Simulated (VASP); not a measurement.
Input of a VASP 6.6.1 run:

INCAR

```
ALGO = Fast ; DIPOL = 0.5 0.5 0.512
EDIFF = 1E-7 ; ENCUT = 520
GGA = PS ; IDIPOL = 3
ISIF = 2 ; ISMEAR = 0
LASPH = T ; LCHARG = T
LDIPOL = T ; LELF = T
LREAL = F ; LVACPOTAV = T
LVHAR = T ; LWAVE = F
NBANDS = 40 ; NELM = 100
PREC = Accurate ; SIGMA = 0.1
```

The input KPOINTS:

```
k-points
0
Gamma
  12 12 1
```

File POSCAR:

```
HRu4C
1.0
    2.6895239995      0.0000000000      0.0000000000
   -1.3447619997      2.3291961076      0.0000000000
    0.0000000000      0.0000000000     26.4778814273
Ru C H
4 1 1
Direct
    0.6666666667      0.3333333333      0.3210226627
    0.3333333333      0.6666666667      0.4013146031
    0.6666666667      0.3333333333      0.4798919671
    0.3333333333      0.6666666667      0.5666832737
    0.3333333333      0.6666666667      0.6321863840
    0.3333333333      0.6666666667      0.6737956581
```

Potentials or basis: VASP PAW PBE potentials, release 64 (Ru_pv, C, H).

The run is started by

```console
$ cat potpaw_PBE.64/Ru_pv/POTCAR potpaw_PBE.64/C/POTCAR potpaw_PBE.64/H/POTCAR > POTCAR
$ mpirun -np 1 vasp_std > vasp.out
```

What does it give for the work function of the lower face?

5.23 eV.

What does it give for the work function of the upper face?

2.41 eV.

Predict the largest force.

0.898 eV/Å.

Forces on the atoms (eV/Å):
```
Ru   0.000  0.000  0.897
Ru   0.000  0.000 -0.898
Ru   0.000  0.000  0.015
Ru   0.000  0.000 -0.129
C    0.000  0.000  0.087
H    0.000  0.000  0.028
```

Caveat: the PAW data sets were made with another functional, which shifts forces and pressure a little.

Run time: the PBEsol single point behind this (6 atoms in its input) needed 4.1 min (wall time) on one MPI rank of Intel Xeon Platinum 8488C (Sapphire Rapids). The host was shared with other jobs, which can slow a run.
